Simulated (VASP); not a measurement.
# Si6CO in VASP: further runs

The runs below take Si6CO through single point, with PBE+D3(BJ).

Program: VASP 6.6.1. These are calculated values, not measurements. Logs are shortened: lines on timing, memory, paths and dates and some standing lists are left out, and cuts for length are marked.

**1. The cell of the first run**

The cell holds a slab with vacuum, 8 atoms: a = 3.816 Å, b = 3.816 Å, c = 26.141 Å, α = 90.00°, β = 90.00°, γ = 120.00°.

**2. Single point, PBE+D3(BJ)**

Contents of INCAR:

```
PREC = Accurate
ENCUT = 520
EDIFF = 1E-6
ISMEAR = 0
SIGMA = 0.05
LREAL = False
LASPH = True
NELM = 120
ALGO = Normal
ISIF = 2
LWAVE = False
LCHARG = False
LDIPOL = True
IDIPOL = 3
DIPOL = 0.5 0.5 0.365
GGA = PE
IVDW = 12
NBANDS = 27
GGA_COMPAT = False
NELMDL = -8
```

Contents of KPOINTS:

```
Automatic mesh
0
Gamma
  9 9 1
```

Contents of POSCAR:

```
Si6CO
1.0
    3.8155170209      0.0000000000      0.0000000000
   -1.9077585104      3.3043346686      0.0000000000
    0.0000000000      0.0000000000     26.1413829667
Si O C
6 1 1
Direct
    0.6666666667      0.3333333333      0.1530140928
    0.3333333333      0.6666666667      0.1834893547
    0.3333333333      0.6666666667      0.2737601106
    0.6666666667      0.3333333333      0.3029156836
    0.6666666667      0.3333333333      0.3943831624
    0.3333333333      0.6666666667      0.4204591234
    0.3333333333      0.6666666667      0.5734732162
    0.3333333333      0.6666666667      0.6174647679
```

Potentials or basis: VASP PAW PBE potentials, release 64 (Si, O, C).

Started as:

```sh
cat potpaw_PBE.64/Si/POTCAR potpaw_PBE.64/O/POTCAR potpaw_PBE.64/C/POTCAR > POTCAR
mpirun -np 1 vasp_std > vasp.out
```

OUTCAR:

```text
PREC = Accurate
   ENCUT = 520
   EDIFF = 1E-6
   ISMEAR = 0
   LREAL = False
   LASPH = True
   NELM = 120
   ISIF = 2
   GGA = PE
   IVDW = 12
   NELMDL = -8
 IVDW          = 12

 ion  position               nearest neighbor table
   1  0.667  0.333  0.153-   2 2.34   2 2.34   2 2.34
   2  0.333  0.667  0.183-   1 2.34   1 2.34   1 2.34   3 2.36
   3  0.333  0.667  0.274-   4 2.33   4 2.33   4 2.33   2 2.36
   4  0.667  0.333  0.303-   3 2.33   3 2.33   3 2.33   5 2.39
   5  0.667  0.333  0.394-   6 2.31   6 2.31   6 2.31   4 2.39
   6  0.333  0.667  0.420-   5 2.31   5 2.31   5 2.31
   7  0.333  0.667  0.573-   8 1.15
   8  0.333  0.667  0.617-   7 1.15

  LATTYP: Found a hexagonal cell.
 ALAT       =     3.8155170209
 C/A-ratio  =     6.8513343863

  Lattice vectors:

 A1 = (   3.8155170209,   0.0000000000,   0.0000000000)
 A2 = (  -1.9077585104,   3.3043346686,   0.0000000000)
 A3 = (   0.0000000000,   0.0000000000,  26.1413829667)

Analysis of symmetry for initial positions (statically):
=====================================================================
 Subroutine PRICEL returns:
 Original cell was already a primitive cell.

 Routine SETGRP: Setting up the symmetry group for a
 hexagonal supercell.

 Subroutine GETGRP returns: Found  6 space group operations
 (whereof  6 operations were pure point group operations)
 out of a pool of 24 trial point group operations.

The static configuration has the point symmetry C_3v.

Analysis of symmetry for dynamics (positions and initial velocities):
=====================================================================
 Subroutine PRICEL returns:
 Original cell was already a primitive cell.

 Routine SETGRP: Setting up the symmetry group for a
 hexagonal supercell.

 Subroutine GETGRP returns: Found  6 space group operations
 (whereof  6 operations were pure point group operations)
 out of a pool of 24 trial point group operations.

The dynamic configuration has the point symmetry C_3v.

 Subroutine INISYM returns: Found  6 space group operations
 (whereof  6 operations are pure point group operations),
 and found     1 'primitive' translations

----------------------------------------------------------------------------------------

                                     Primitive cell

  volume of cell :     329.5839

  direct lattice vectors                    reciprocal lattice vectors
     3.815517021  0.000000000  0.000000000     0.262087679  0.151316392  0.000000000
    -1.907758510  3.304334669  0.000000000     0.000000000  0.302632784  0.000000000
[... 99 lines left out ...]
   ISMEAR =     0;   SIGMA  =   0.05  broadening in eV -4-tet -1-fermi 0-gaus
   EFERMI_NEDOS =   21; number of points for ismear=-14 and -15
   IALGO  =     38    algorithm
   IMIX   =      4    mixing-type and parameters
     AMIX     =   0.40;   BMIX     =  1.00
     AMIX_MAG =   1.60;   BMIX_MAG =  1.00
  volume/ion in A,a.u.               =      41.20       278.02
  Fermi-wavevector in a.u.,A,eV,Ry     =   0.767796  1.450924  8.020779  0.589511
  Thomas-Fermi vector in A             =   1.868430
   LORBIT       =      0    0 simple, 1 ext, 2 COOP (PROOUT), +10 PAW based schemes
   GGA     = PE    functional components
   LHFCALC =     F    Hartree Fock is set to
   AEXX    =    0.0000 exact exchange contribution
   IVDW    =    12    specifies the selected vdW correction
   LEPSILON=     F    determine dielectric tensor
   LRPA    =     F    only Hartree local field effects (RPA)
 non-spin polarized calculation
 Gauss-broadening in eV      SIGMA  =   0.05
  energy-cutoff  :      520.00
  volume of cell :      329.58
 maximum number of plane-waves:      8937
   NGX = 15   NGY = 15   NGZ = 97

 dipolmoment           0.000000      0.000000     -0.000238 electrons x Angstroem

 number of electron      33.9999995 magnetization

 dipolmoment           0.000000      0.000000      0.004776 electrons x Angstroem

 Free energy of the ion-electron system (eV)
  ---------------------------------------------------
  ext. energy  EPLUGINS =         0.00000000
  ---------------------------------------------------
  free energy    TOTEN  =       -44.85031287 eV

  energy without entropy =      -44.84739438  energy(sigma->0) =      -44.84885363

 E-fermi :  -0.3175     XC(G=0):  -4.9604

 val. band max:       -0.3389721181   @ k =   0.0000   0.0000   0.0000
 cond. band min:      -0.2268779680   @ k =   0.2222   0.1111   0.0000
 fundamental gap:      0.1120941501
 Fermi energy:        -0.3175085139

 k-point     1 :       0.0000    0.0000    0.0000
  band No.  band energies     occupation
      1     -25.3423      2.00000
      2     -12.1718      2.00000
      3     -11.3595      2.00000
      4     -10.4253      2.00000
      5     -10.2767      2.00000
      6      -7.6329      2.00000
[... 349 lines left out ...]
     26       5.6068      0.00000
     27       5.7362      0.00000

------------------------ aborting loop because EDIFF is reached ----------------------------------------

 vacuum level on the upper side and lower side of the slab       (xc-potential included)        -0.150        -0.226

 Edisp (eV)   -1.76186

 E8    (eV) :    -0.7349

  FORCE on cell =-STRESS in cart. coord.  units (eV):
  Direction    XX          YY          ZZ          XY          YZ          ZX
  --------------------------------------------------------------------------------------
  -------------------------------------------------------------------------------------
  Total       0.63368     0.63368    -1.25065     0.00000     0.00000    -0.00000
  in kB       3.08045     3.08045    -6.07969     0.00000     0.00000    -0.00000
  external pressure =        0.03 kB  Pullay stress =        0.00 kB

 VOLUME and BASIS-vectors are now :
 -----------------------------------------------------------------------------
  energy-cutoff  :      520.00
  volume of cell :      329.58
      direct lattice vectors                 reciprocal lattice vectors
     3.815517021  0.000000000  0.000000000     0.262087679  0.151316392  0.000000000
    -1.907758510  3.304334669  0.000000000     0.000000000  0.302632784  0.000000000
     0.000000000  0.000000000 26.141382967     0.000000000  0.000000000  0.038253523

 POSITION                                       TOTAL-FORCE (eV/Angst)
 -----------------------------------------------------------------------------------
      1.90776      1.10144      4.00000         0.000000      0.000000      0.504447
     -0.00000      2.20289      4.79667        -0.000000      0.000000     -0.597615
     -0.00000      2.20289      7.15647         0.000000      0.000000      0.119180
      1.90776      1.10144      7.91863         0.000000     -0.000000     -0.003881
      1.90776      1.10144     10.30972         0.000000      0.000000     -0.000273
     -0.00000      2.20289     10.99138         0.000000      0.000000     -0.000025
     -0.00000      2.20289     14.99138        -0.000000      0.000000      0.700418
     -0.00000      2.20289     16.14138         0.000000     -0.000000     -0.722252
 -----------------------------------------------------------------------------------
    total drift:                                0.000000      0.000000     -0.001160

  FREE ENERGIE OF THE ION-ELECTRON SYSTEM (eV)
  ---------------------------------------------------
  free  energy   TOTEN  =       -46.6121705624 eV

  energy  without entropy=      -46.6092520721  energy(sigma->0) =      -46.61071132

 vacuum level on the upper side and lower side of the slab         4.332         4.282
```

It took 6.5 min on 1 thread of Intel Xeon 8259CL, shared host; peak memory 0.45 GiB.

Results:

* Free energy: -46.6122 eV
* Largest force: 0.722 eV/Å
* Band gap on the k mesh: zero (bands 17 and 18 overlap by 0.08 eV)
* Dispersion energy per atom: -0.220 eV

Forces on the atoms (eV/Å):
```
Si   0.000  0.000  0.504
Si   0.000  0.000 -0.598
Si   0.000  0.000  0.119
Si   0.000  0.000 -0.004
Si   0.000  0.000  0.000
Si   0.000  0.000  0.000
O    0.000  0.000  0.700
C    0.000  0.000 -0.722
```

Levels at points of the mesh, in eV from the Fermi level:
| k point | band 13 | band 14 | band 15 | band 16 | band 17 | band 18 | band 19 | band 20 | band 21 | band 22 |
| --- | --- | --- | --- | --- | --- | --- | --- | --- | --- | --- |
| (0.00, 0.00, 0.00) | -0.75 | -0.65 | -0.65 | -0.02 | -0.02 | 0.80 | 1.48 | 2.55 | 2.55 | 2.61 |

**3. Single point, PBE+D3(BJ)**

Contents of INCAR:

```
SYSTEM = Si6CO
ALGO = Normal
DIPOL = 0.5 0.5 0.365
EDIFF = 1E-6
ENCUT = 520
GGA = PE
GGA_COMPAT = .False.
IDIPOL = 3
ISIF = 2
ISMEAR = 0
IVDW = 12
LASPH = .True.
LCHARG = .False.
LDIPOL = .True.
LREAL = .False.
LWAVE = .False.
NBANDS = 27
NELM = 120
NELMDL = -8
PREC = Accurate
SIGMA = 0.05
```

Contents of KPOINTS:

```
k-points
0
Gamma
  9 9 1
  0 0 0
```

Changes to POSCAR since step 2:

```diff
@@ -14,3 +14,3 @@
     0.3333333333      0.6666666667      0.4204591234
-    0.3333333333      0.6666666667      0.5734732162
-    0.3333333333      0.6666666667      0.6174647679
+    0.6666666667      1.3333333333      0.5734732162
+    0.6666666667      1.3333333333      0.6174647679
```

Potentials or basis: VASP PAW PBE potentials, release 64 (Si, O, C).

Started as:

```sh
cat potpaw_PBE.64/Si/POTCAR potpaw_PBE.64/O/POTCAR potpaw_PBE.64/C/POTCAR > POTCAR
mpirun -np 1 vasp_std > vasp.out
```

It took 6.8 min on 1 thread of Intel Xeon 8259CL, shared host; peak memory 0.44 GiB.

Results (log left out):

```yaml
Free_energy: -46.6155 eV
Largest_force: 0.720 eV/Å
Band_gap_on_the_k_mesh: zero (bands 17 and 18 overlap by 0.08 eV)
Dispersion_energy_per_atom: -0.220 eV
```

Forces on the atoms (eV/Å):
```
Si   0.000  0.000  0.504
Si   0.000  0.000 -0.597
Si   0.000  0.000  0.118
Si   0.000  0.000 -0.001
Si   0.000  0.000  0.002
Si   0.000  0.000  0.010
O    0.000  0.000  0.685
C    0.000  0.000 -0.720
```

Levels at points of the mesh, in eV from the Fermi level:
| k point | band 14 | band 15 | band 16 | band 17 | band 18 | band 19 | band 20 | band 21 |
| --- | --- | --- | --- | --- | --- | --- | --- | --- |
| (0.00, 0.00, 0.00) | -0.65 | -0.65 | -0.02 | -0.02 | 0.81 | 1.48 | 2.56 | 2.56 |

**4. Single point, PBE+D3(BJ)**

Contents of INCAR:

```
PREC = Accurate
ENCUT = 520
EDIFF = 1E-6
ISMEAR = 0
SIGMA = 0.05
LREAL = F
LASPH = T
NELM = 120
ALGO = Normal
ISIF = 2
LWAVE = F
LCHARG = F
LDIPOL = T
IDIPOL = 3
DIPOL = 0.5 0.5 0.365
GGA = PE
IVDW = 12
NBANDS = 27
GGA_COMPAT = F
NELMDL = -8
```

Contents of KPOINTS:

```
regular mesh
0
Gamma
  9 9 1
```

Changes to POSCAR since step 3:

```diff
@@ -14,3 +14,3 @@
     0.3333333333      0.6666666667      0.4204591234
-    0.6666666667      1.3333333333      0.5734732162
-    0.6666666667      1.3333333333      0.6174647679
+    1.0000000000      1.0000000000      0.5734732162
+    1.0000000000      1.0000000000      0.6174647679
```

Started as:

```sh
cat potpaw_PBE.64/Si/POTCAR potpaw_PBE.64/O/POTCAR potpaw_PBE.64/C/POTCAR > POTCAR
mpirun -np 1 vasp_std > vasp.out
```

Wall time 5.7 min (1 thread of Intel Xeon 8259CL, shared host); peak memory 0.43 GiB.

It converged, with:

* Free energy: -46.6157 eV
* Largest force: 0.721 eV/Å
* Band gap on the k mesh: zero (bands 17 and 18 overlap by 0.08 eV)
* Dispersion energy per atom: -0.220 eV

Forces in eV/Å, atoms in the order of the input:
```
Si   0.000  0.000  0.504
Si   0.000  0.000 -0.597
Si   0.000  0.000  0.118
Si   0.000  0.000 -0.003
Si   0.000  0.000  0.002
Si   0.000  0.000  0.011
O    0.000  0.000  0.685
C    0.000  0.000 -0.721
```

Levels at points of the mesh, in eV from the Fermi level:
| k point | band 13 | band 14 | band 15 | band 16 | band 17 | band 18 | band 19 | band 20 | band 21 | band 22 |
| --- | --- | --- | --- | --- | --- | --- | --- | --- | --- | --- |
| (0.00, 0.00, 0.00) | -0.74 | -0.65 | -0.65 | -0.02 | -0.02 | 0.80 | 1.48 | 2.56 | 2.56 | 2.63 |

**5. The runs side by side**

| cell | gap on the mesh (eV) | largest force (eV/Å) |
| --- | --- | --- |
| as given, atomic positions A | none | 0.72 |
| as given, atomic positions B | none | 0.72 |
| as given, atomic positions C | none | 0.72 |

Alike in all rows: task single point; level PBE+D3(BJ); potentials or basis VASP PAW PBE potentials, release 64 (Si, O, C); no spin polarisation; k mesh 9 × 9 × 1; cutoff (eV) 520; smearing gaussian 0.05 eV.

Absolute energies hang on the potentials; compare differences alone.
